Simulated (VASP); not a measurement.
A run of VASP 6.6.1 is set up as follows.

The input INCAR:

```
SYSTEM = Sc4Hg11
PREC = Accurate
ENCUT = 520
EDIFF = 1E-6
ISMEAR = 0
SIGMA = 0.1
LREAL = Auto
LASPH = .True.
NELM = 100
ALGO = Fast
ISIF = 2
LWAVE = .False.
LCHARG = .False.
GGA = PE
NBANDS = 101
```

Contents of KPOINTS:

```
regular mesh
0
Gamma
  3 3 2
  0 0 0
```

The input POSCAR:

```
Sc4Hg11
1.0
    6.3245860000      0.0000000000      0.0000000000
   -3.1622930000      5.4772560000      0.0000000000
    0.0000000000      0.0000000000      9.4575840000
Hg Sc
11 4
Direct
    0.8131335760      0.6528677864      0.1247317497
    0.1760479301      0.8503918751      0.3607284905
    0.1760172283      0.3285982981      0.3607952094
    0.8134795054      0.1631243820      0.1247810223
    0.6608472358      0.8317082495      0.3795858435
    0.8427763177      0.6638554050      0.6247883180
    0.1759621719      0.8503095346      0.8887669409
    0.3371435894      0.1699506103      0.6247565975
    0.1760790383      0.3285650698      0.8887415644
    0.8425681848      0.1814569193      0.6247646333
    0.6607491186      0.8319335448      0.8699257654
    0.3346522787      0.6687786731      0.1247629416
    0.6608215107      0.3318033702      0.3698443493
    0.3315767340      0.6670968091      0.6247273088
    0.6608622672      0.3318358682      0.8797084964
```

Potentials or basis: VASP PAW PBE potentials, release 64 (Hg, Sc_sv).

The run is started by

```sh
$ cat potpaw_PBE.64/Hg/POTCAR potpaw_PBE.64/Sc_sv/POTCAR > POTCAR
$ mpirun -np 1 vasp_std > vasp.out
```

(1) Predict the band gap on the k mesh.

(2) What does it give for the largest force?

(3) What does it give for the pressure?

## Answers

(1) none (metal or under the smearing width).

(2) 0.020 eV/Å.

(3) 3.8 GPa.

Caveat: the k mesh is coarse (spacing up to 0.38 Å⁻¹), so the values aren't converged.

Timing: the PBE single point behind this (15 atoms in its input) took 5.1 min of wall time on one MPI rank of Intel Xeon 6975P-C (Granite Rapids). The host was shared with other jobs.
